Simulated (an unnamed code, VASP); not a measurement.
**Cross-check of AgI between VASP and the unnamed code**

Wanted: the spread between two codes on one cell, functional and k mesh.

Calculated with the unnamed code; plane waves, with VASP 6.6.1 beside it; band structure at HSE06.

The database entry behind the starting cell differs from later determinations by our own check (about 0.3 % short), so it need not match the best structure at ambient conditions.

## Step 1: Set-up

The structure is cubic, space group F-43m (No. 216). Conventional cell: a = 6.473 Å, b = 6.473 Å, c = 6.473 Å, α = 90.00°, β = 90.00°, γ = 90.00°. Nearest to Ag lie 4 I at 2.80 Å. Nearest to I lie 4 Ag at 2.80 Å. Farther neighbours and most contacts between anions are not listed.

## Step 2: VASP: band structure, HSE06

Levels along a path test the potential and the projectors away from the mesh points.

Lines of VASP's logs that name or quote its potential files are left out.

Input file INCAR:

```
SYSTEM = AgI
PREC = Accurate
ENCUT = 400
EDIFF = 1E-06
NELM = 100
ISMEAR = 0
SIGMA = 0.02
LREAL = .FALSE.
ALGO = Normal
LHFCALC = .TRUE.
AEXX = 0.25
GGA = PE
HFSCREEN = 0.2
LASPH = .TRUE.
NBANDS = 15
PRECFOCK = Fast
LORBIT = 11
LWAVE = .FALSE.
LCHARG = .FALSE.
KPAR = 4
```

Input file POSCAR:

```
AgI
1.0
    0.0000000000      3.2365000000      3.2365000000
    3.2365000000      0.0000000000      3.2365000000
    3.2365000000      3.2365000000      0.0000000000
Ag I
1 1
Direct
    0.0000000000      0.0000000000      0.0000000000
    0.2500000000      0.2500000000      0.2500000000
```

Input file KPOINTS:

```
Automatic mesh
0
Gamma
4 4 4
0 0 0
```

Input file KPOINTS_OPT:

```
Line mode
6
Line-mode
Reciprocal
  0.00000000   0.00000000   0.00000000 GAMMA
  0.50000000   0.00000000   0.50000000 X

  0.50000000   0.00000000   0.50000000 X
  0.50000000   0.25000000   0.75000000 W

  0.50000000   0.25000000   0.75000000 W
  0.37500000   0.37500000   0.75000000 K

  0.37500000   0.37500000   0.75000000 K
  0.00000000   0.00000000   0.00000000 GAMMA

  0.00000000   0.00000000   0.00000000 GAMMA
  0.50000000   0.50000000   0.50000000 L

  0.50000000   0.50000000   0.50000000 L
  0.62500000   0.25000000   0.62500000 U

  0.62500000   0.25000000   0.62500000 U
  0.50000000   0.25000000   0.75000000 W

  0.50000000   0.25000000   0.75000000 W
  0.50000000   0.50000000   0.50000000 L

  0.50000000   0.50000000   0.50000000 L
  0.37500000   0.37500000   0.75000000 K

  0.62500000   0.25000000   0.62500000 U
  0.50000000   0.00000000   0.50000000 X
```

Potentials, in the order of the species: Ag and I (PBE family, release 64).

Command:

```sh
mpirun -np 4 vasp_std
```

Numbers of over 12 decimals in the logs are rounded to 6 here.

The log of the run:

```text
[banner, memory and clock lines left out]
running    4 mpi-ranks, on    1 nodes
 distrk:  each k-point on    1 cores,    4 groups
 distr:  one band on    1 cores,    1 groups

 POSCAR found type information on POSCAR AgI
 POSCAR found :  2 types and       2 ions
 LDA part: xc-table for (Slater+PW92), standard interpolation
 found WAVECAR, reading the header
 POSCAR, INCAR and KPOINTS ok, starting setup
 FFT: planning ... GRIDC
 FFT: planning ... GRID_SOFT
 FFT: planning ... GRID
 reading WAVECAR
 the WAVECAR file was read successfully
 initial charge from wavefunction
 entering main loop
       N       E                     dE             d eps       ncg     rms          rms(c)
DAV:   1    -0.571476548917E+01   -0.57148E+01   -0.49933E-01   240   0.848E+00    0.308E+00
DAV:   2    -0.571369652206E+01    0.10690E-02   -0.93456E-02   275   0.362E+00    0.260E+00
DAV:   3    -0.571336767131E+01    0.32885E-03   -0.91364E-03   282   0.111E+00    0.160E+00
DAV:   4    -0.571332269951E+01    0.44972E-04   -0.56159E-04   282   0.174E-01    0.859E-01
DAV:   5    -0.571323541575E+01    0.87284E-04   -0.51523E-05   316   0.936E-02    0.496E-01
DAV:   6    -0.571321491140E+01    0.20504E-04   -0.25438E-05   275   0.407E-02    0.288E-01
DAV:   7    -0.571321008784E+01    0.48236E-05   -0.53400E-06   308   0.171E-02    0.173E-01
DAV:   8    -0.571320916394E+01    0.92390E-06   -0.14390E-06   261   0.875E-03
   1 F= -.57132092E+01 E0= -.57132092E+01  d E =-.251869E-22
 Start KPOINTS_OPT (optional k-point list driver)
k-point batch [1-8\60]
       N       E                     dE             ncg
DAV:   1     0.595515145739E+03   -0.21563E+04      248
DAV:   2    -0.229430244593E+03   -0.82495E+03      261
DAV:   3    -0.270236994173E+03   -0.40807E+02      282
DAV:   4    -0.270949925092E+03   -0.71293E+00      381
DAV:   5    -0.270955191838E+03   -0.52667E-02      304
DAV:   6    -0.270955229514E+03   -0.37676E-04      352
DAV:   7    -0.270955229757E+03   -0.24340E-06      225
[...]
k-point batch [57-60\60]
       N       E                     dE             ncg
DAV:   1     0.225457894426E+04   -0.18425E+04      120
DAV:   2     0.185279985727E+04   -0.40178E+03      141
DAV:   3     0.183445063219E+04   -0.18349E+02      141
DAV:   4     0.183409778841E+04   -0.35284E+00      201
DAV:   5     0.183409492662E+04   -0.28618E-02      148
DAV:   6     0.183409490423E+04   -0.22387E-04      180
DAV:   7     0.183409490410E+04   -0.12715E-06      116
```

Parts of OUTCAR (step 2):

```text
ion  position               nearest neighbor table
   1  0.000  0.000  0.000-   2 2.80   2 2.80   2 2.80   2 2.80
   2  0.250  0.250  0.250-   1 2.80   1 2.80   1 2.80   1 2.80

  LATTYP: Found a face centered cubic cell.
 ALAT       =     6.4730000000

 Subroutine GETGRP returns: Found 24 space group operations
 (whereof 24 operations were pure point group operations)

The static configuration has the point symmetry T_d .

 Found      8 irreducible k-points:

   k-points           NKPTS =      8   k-points in BZ     NKDIM =     64   number of bands    NBANDS=     15

   dimension x,y,z NGX =    30 NGY =   30 NGZ =   30
   dimension x,y,z NGXF=    60 NGYF=   60 NGZF=   60

   ENCUT  =  400.0 eV  29.40 Ry    5.42 a.u.   7.46  7.46  7.46*2*pi/ulx,y,z

   NELECT =      18.0000    total number of electrons

 k-points in reciprocal lattice and weights: Automatic mesh
   0.00000000  0.00000000  0.00000000       0.016
   0.25000000  0.00000000  0.00000000       0.125
   0.50000000  0.00000000  0.00000000       0.062
   0.25000000  0.25000000  0.00000000       0.094
   0.50000000  0.25000000  0.00000000       0.375
  -0.25000000  0.25000000  0.00000000       0.188
   0.50000000  0.50000000  0.00000000       0.047
  -0.25000000  0.50000000  0.25000000       0.094

  exchange ACFDT corr.  =         0.00000000  see jH, gK, PRB 81, 115126

 average (electrostatic) potential at core
       1 -68.2590       2 -88.9545

 E-fermi :   2.6288

 k-point     1 :       0.0000    0.0000    0.0000
  band No.  band energies     occupation
    ...
      5      -1.2890      2.00000
      6      -1.2890      2.00000
      7       2.4954      2.00000
      8       2.4954      2.00000
      9       2.4954      2.00000
     10       4.9876      0.00000
     11       9.4194      0.00000
     12       9.4194      0.00000
     13       9.4194      0.00000
     14      12.8266      0.00000
    ...

 k-point     2 :       0.2500    0.0000    0.0000
  band No.  band energies     occupation
    ...
      5      -1.2925      2.00000
      6      -1.2925      2.00000
      7       0.5846      2.00000
      8       2.0944      2.00000
      9       2.0944      2.00000
     10       6.2857      0.00000
     11       9.3703      0.00000
     12       9.9021      0.00000
     13       9.9021      0.00000
     14      12.9633      0.00000
    ...

 k-point     3 :       0.5000    0.0000    0.0000
  band No.  band energies     occupation
    ...
      5      -1.2615      2.00000
      6      -1.2615      2.00000
      7      -1.1345      2.00000
      8       1.7087      2.00000
      9       1.7087      2.00000
     10       6.4348      0.00000
     11       9.8867      0.00000
     12       9.8867      0.00000
     13      10.9206      0.00000
     14      13.0197      0.00000
    ...

  energy-cutoff  :      400.00
  volume of cell :       67.80
      direct lattice vectors                 reciprocal lattice vectors
     0.000000000  3.236500000  3.236500000    -0.154487873  0.154487873  0.154487873
     3.236500000  0.000000000  3.236500000     0.154487873 -0.154487873  0.154487873
     3.236500000  3.236500000  0.000000000     0.154487873  0.154487873 -0.154487873

 POSITION                                       TOTAL-FORCE (eV/Angst)
 -----------------------------------------------------------------------------------
      0.00000      0.00000      0.00000        -0.000000     -0.000000     -0.000000
      1.61825      1.61825      1.61825         0.000000      0.000000      0.000000
 -----------------------------------------------------------------------------------
    total drift:                               -0.000038     -0.000030     -0.000061

  FREE ENERGIE OF THE ION-ELECTRON SYSTEM (eV)
  ---------------------------------------------------
  free  energy   TOTEN  =        -5.7132091639 eV

  energy  without entropy=       -5.7132091639  energy(sigma->0) =       -5.71320916

 total charge
# of ion       s       p       d       tot
------------------------------------------
    1        0.292   0.224   9.366   9.882
    2        1.493   2.870   0.031   4.394
--------------------------------------------------
tot          1.784   3.094   9.397  14.275

[... 3 further parts left out ...]
```

(Part 1 of 2 ends here.)

[Lines on the potential files, build, host, timing and source positions are cut from VASP's logs without a mark.]

[Logs are printed without paths, hosts, clocks, repeated set-up lines and the standing remarks that a program may print on its own settings, such as how far it seeks lower states.]

[Hosts, paths, dates, database ids (printed as entryN), source tags and the programs' standing remarks are cut or masked in the printed files.]
